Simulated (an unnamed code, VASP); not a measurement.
# AlN in two plane-wave programs, part 3 of 3

One calculation is typed for both programs; each brings its own data sets. How far apart do they land? The cell is taken from a series of runs on this material, whose earlier steps may have relaxed, scaled, displaced or heated it; both programs get it as it stands.

VASP 6.6.1 and the unnamed code.

So far: The structure; the unnamed code: zone-centre phonons, PBE, pair 1; VASP: zone-centre phonons, PBE, pair 1; Side by side.

**5. The unnamed code: zone-centre phonons, PBE, pair 2**

Level of this step: the unnamed code beside VASP: Kohn-Sham DFT, plane waves, PBE (unnamed code).

Second derivatives magnify differences that forces hide, and they need a tight electronic threshold. The cell compared in this pair holds 21.27 Å³, against 21.15 Å³ for the pair before.

The cell is taken from a series of runs on this material, whose earlier steps may have relaxed, scaled, displaced or heated it; both programs get it as it stands.

File input.yaml:

```yaml
crystal:
  lattice:
    - [0.0, 2.2090022853, 2.1792456429]
    - [2.2090022853, 0.0, 2.1792456429]
    - [2.2090022853, 2.2090022853, 0.0]
  atoms:
    - { symbol: "N", position: [0.25, 0.25, 0.25] }
    - { symbol: Al, position: [0.0, 0.0, 0.0] }
kpoints:
  mp_grid: { grid: [12, 12, 12] }
hamiltonian:
  xc: pbe
  pseudopotentials: { kind: paw, paw: { folder: soft_1 } }
scf:
  occupations: { method: fixed }
output:
  eigenvalues: true
phonons:
  method: dfpt
  dielectric: true
  rigid_motions: translations
```

Run with:

```bash
> dft run input.yaml --threads 4 --pin off --max-ram 10240MiB --backend cpu --events-out ev --progress --plain --runs-dir out
```

Numbers of over 12 decimals in the logs are rounded to 6 here.

Log:

```text
[...]
Crystal: 2 atoms, lattice volume = 21.268 Å³
Basis set: ecut = 420 eV, 411 PW (Γ), exchange–correlation on 48×48×48 points (8 copies of the dense FFT grid, shifted against one another)
Bands: 8, of which v1, the nominal top of the filled ones, is band 4 counted from 1 (3 counted from 0)
Symmetry: 8 space group operations
k-points: 868 of 1728 (irreducible under 1 space group operation, time reversal used)
[...]
optical modes at Γ + LO–TO along q̂ = [1.0000, 0.0000, 0.0000]:
      ω (cm⁻¹)  modes    IR ((D/Å)²/amu)
[...]
optical modes at Γ + LO–TO along q̂ = [0.0000, 1.0000, 0.0000]:
      ω (cm⁻¹)  modes    IR ((D/Å)²/amu)
[...]
640.03      1            16.2882
        873.83      1            16.2882
  optical modes at Γ + LO–TO along q̂ = [0.0000, 0.0000, 1.0000]:
      ω (cm⁻¹)  modes    IR ((D/Å)²/amu)
        640.03      2            32.5763
        867.39      1            16.1693
[key lines of the parts left out:]
SCF converged after 8 iterations
Free energy (F): -924.215608 eV
Fermi energy:    6.787067 eV
```

Run time: 18 s. Hardware: 4 threads of Arm Neoverse V2, shared host; peak memory 0.73 GiB.

**6. VASP: zone-centre phonons, PBE, pair 2**

The same cell, functional and mesh now go to VASP, with its own data sets.

File INCAR:

```
SYSTEM = AlN
PREC = Accurate
ENCUT = 600
EDIFF = 1E-08
NELM = 120
ISMEAR = 0
SIGMA = 0.01
LREAL = .FALSE.
ALGO = Normal
GGA = PE
NBANDS = 10
LORBIT = 11
LWAVE = .FALSE.
LCHARG = .FALSE.
ISIF = 2
IBRION = 8
LEPSILON = .TRUE.
LASPH = .TRUE.
GGA_COMPAT = .FALSE.
EFERMI = MIDGAP
KPAR = 2
```

File POSCAR:

```
AlN
1.0
    0.0000000000      2.2090022853      2.1792456429
    2.2090022853      0.0000000000      2.1792456429
    2.2090022853      2.2090022853      0.0000000000
N Al
1 1
Direct
    0.2500000000      0.2500000000      0.2500000000
    0.0000000000      0.0000000000      0.0000000000
```

File KPOINTS:

```
Automatic mesh
0
Gamma
12 12 12
0 0 0
```

Potentials, in the order of the species: N and Al (PBE family, release 64).

Run with:

```bash
> mpirun -np 2 vasp_std
```

Log:

```text
[... set-up lines as in an earlier step ...]
 entering main loop
       N       E                     dE             d eps       ncg     rms          rms(c)
DAV:   1     0.154926326806E+02    0.15493E+02   -0.42470E+03  3276   0.758E+02
DAV:   2    -0.160580130205E+02   -0.31551E+02   -0.30266E+02  3934   0.160E+02
DAV:   3    -0.171840077683E+02   -0.11260E+01   -0.11245E+01  3900   0.306E+01
DAV:   4    -0.171897830011E+02   -0.57752E-02   -0.57749E-02  3700   0.227E+00
[...]
DAV:  12    -0.148478134224E+02   -0.77775E-07   -0.82013E-07  3616   0.798E-03    0.156E-03
DAV:  13    -0.148478134227E+02   -0.38199E-09   -0.16587E-07  3710   0.245E-03    0.945E-04
DAV:  14    -0.148478134309E+02   -0.81574E-08   -0.14410E-08  1986   0.921E-04
   1 F= -.14847813E+02 E0= -.14847813E+02  d E =0.000000E+00
 Linear response reoptimize wavefunctions to high precision
DAV:   1    -0.148478134321E+02   -0.12402E-08   -0.24075E-09  3550   0.371E-04
DAV:   2    -0.148478134321E+02    0.31832E-11   -0.15713E-11  1796   0.392E-05
 Linear response G [H, r] |phi>, progress :
  Direction:   1
[...]
first order change of Fermi-energy  -0.39930E-05
 force on displaced ion       2 direction 1 : -13.921   0.000   0.000
 Born effective charge ion    2 direction 1 :   2.540   0.000   0.000
 Linear response progress:
  Degree of freedom:   4/  4
       N       E                     dE             d eps       ncg     rms          rms(c)
RMM:   1    -0.580953856847E-02   -0.58095E-02   -0.42219E-03 13217   0.700E-01
RMM:   2    -0.523803545596E-02    0.57150E-03   -0.29410E-04  8664   0.155E-01    0.822E-02
RMM:   3    -0.515062120500E-02    0.87414E-04   -0.51175E-05  8950   0.525E-02    0.458E-02
RMM:   4    -0.515941741457E-02   -0.87962E-05   -0.47670E-05  8855   0.524E-02    0.815E-03
RMM:   5    -0.515672516994E-02    0.26922E-05   -0.19319E-06  9041   0.127E-02    0.953E-04
RMM:   6    -0.515492703779E-02    0.17981E-05   -0.35197E-08  9308   0.161E-03    0.458E-04
RMM:   7    -0.515331507000E-02    0.16120E-05   -0.10692E-08  9187   0.803E-04    0.536E-05
RMM:   8    -0.515331532172E-02   -0.25172E-09   -0.20879E-10  9506   0.845E-05    0.291E-05
 first order change of Fermi-energy   0.13067E-03
 force on displaced ion       2 direction 3 :   0.000   0.000 -13.656
 Born effective charge ion    2 direction 3 :   0.000   0.000   2.532
 Born effective charges drift removed
 Linear response finished
```

Parts of OUTCAR (step 6):

```text
  Total       -0.0408239     -0.0408239      0.1886591      0.0000000      0.0000000      0.0000000
  in kB       -3.0753646     -3.0753646     14.2121487      0.0000000      0.0000000      0.0000000
  external PRESSURE =       2.6871398 kB  Pullay stress =       0.0000000 kB

 POSITION                                       TOTAL-FORCE (eV/Angst)
 -----------------------------------------------------------------------------------
      1.10450      1.10450      1.08962        -0.000000     -0.000000      0.000000
      0.00000      0.00000      0.00000         0.000000      0.000000      0.000000
 -----------------------------------------------------------------------------------
    total drift:                                0.000000      0.000000     -0.000000

 MACROSCOPIC STATIC DIELECTRIC TENSOR (including local field effects in DFT)
 ------------------------------------------------------
           4.611566     0.000000     0.000000
           0.000000     4.611566    -0.000000
           0.000000     0.000000     4.622236
 ------------------------------------------------------

 MACROSCOPIC STATIC DIELECTRIC TENSOR IONIC CONTRIBUTION
 ------------------------------------------------------
           3.943483     0.000000    -0.000000
           0.000000     3.943483    -0.000000
          -0.000000    -0.000000     3.992250
 ------------------------------------------------------

[... 1 part as in an earlier step ...]

[... 1 further part left out ...]
```

**7. Comparison**

Compared:

| quantity | unnamed code | VASP | difference |
| --- | --- | --- | --- |
| ε∞ xx | 4.61 | 4.61 | +0.07 % |
| ε∞ yy | 4.61 | 4.61 | +0.07 % |
| ε∞ zz | 4.63 | 4.62 | +0.07 % |
| Born charge of N1 (mean of the diagonal) (e) | -2.55 | -2.54 | -0.01 |
| Born charge of Al2 (mean of the diagonal) (e) | 2.55 | 2.54 | +0.01 |
| optical mode 1 (cm⁻¹) | 633.9 | 634.7 | -0.14 % |
| optical mode 2 to 3 (cm⁻¹) | 640.0 | 640.8 | -0.13 % |

Modes are paired by rising frequency, not by their patterns, so a pair may set unlike modes beside each other; they are those without the splitting of longitudinal modes.

**8. Results**

```
r.m.s. difference of the optical zone-centre modes, each program's sorted by frequency (zone-centre phonons, PBE, pair 1) : 0.79 cm⁻¹
r.m.s. difference of the optical zone-centre modes, each program's sorted by frequency (zone-centre phonons, PBE, pair 2) : 0.83 cm⁻¹
```

**Reading.** The r.m.s. difference of the optical zone-centre modes, each program's sorted by frequency is 0.79 cm⁻¹ (zone-centre phonons, PBE, pair 1). How closely two codes agree says nothing of how well the functional describes the real material.

[Lines on the potential files, build, host, timing and source positions are cut from VASP's logs without a mark.]

[Logs are printed without paths, hosts, clocks, repeated set-up lines and the standing remarks that a program may print on its own settings, such as how far it seeks lower states.]

[Hosts, paths, dates, database ids (printed as entryN), source tags and the programs' standing remarks are cut or masked in the printed files.]

[VASP runs that did not converge can be left out without a line of their own.]
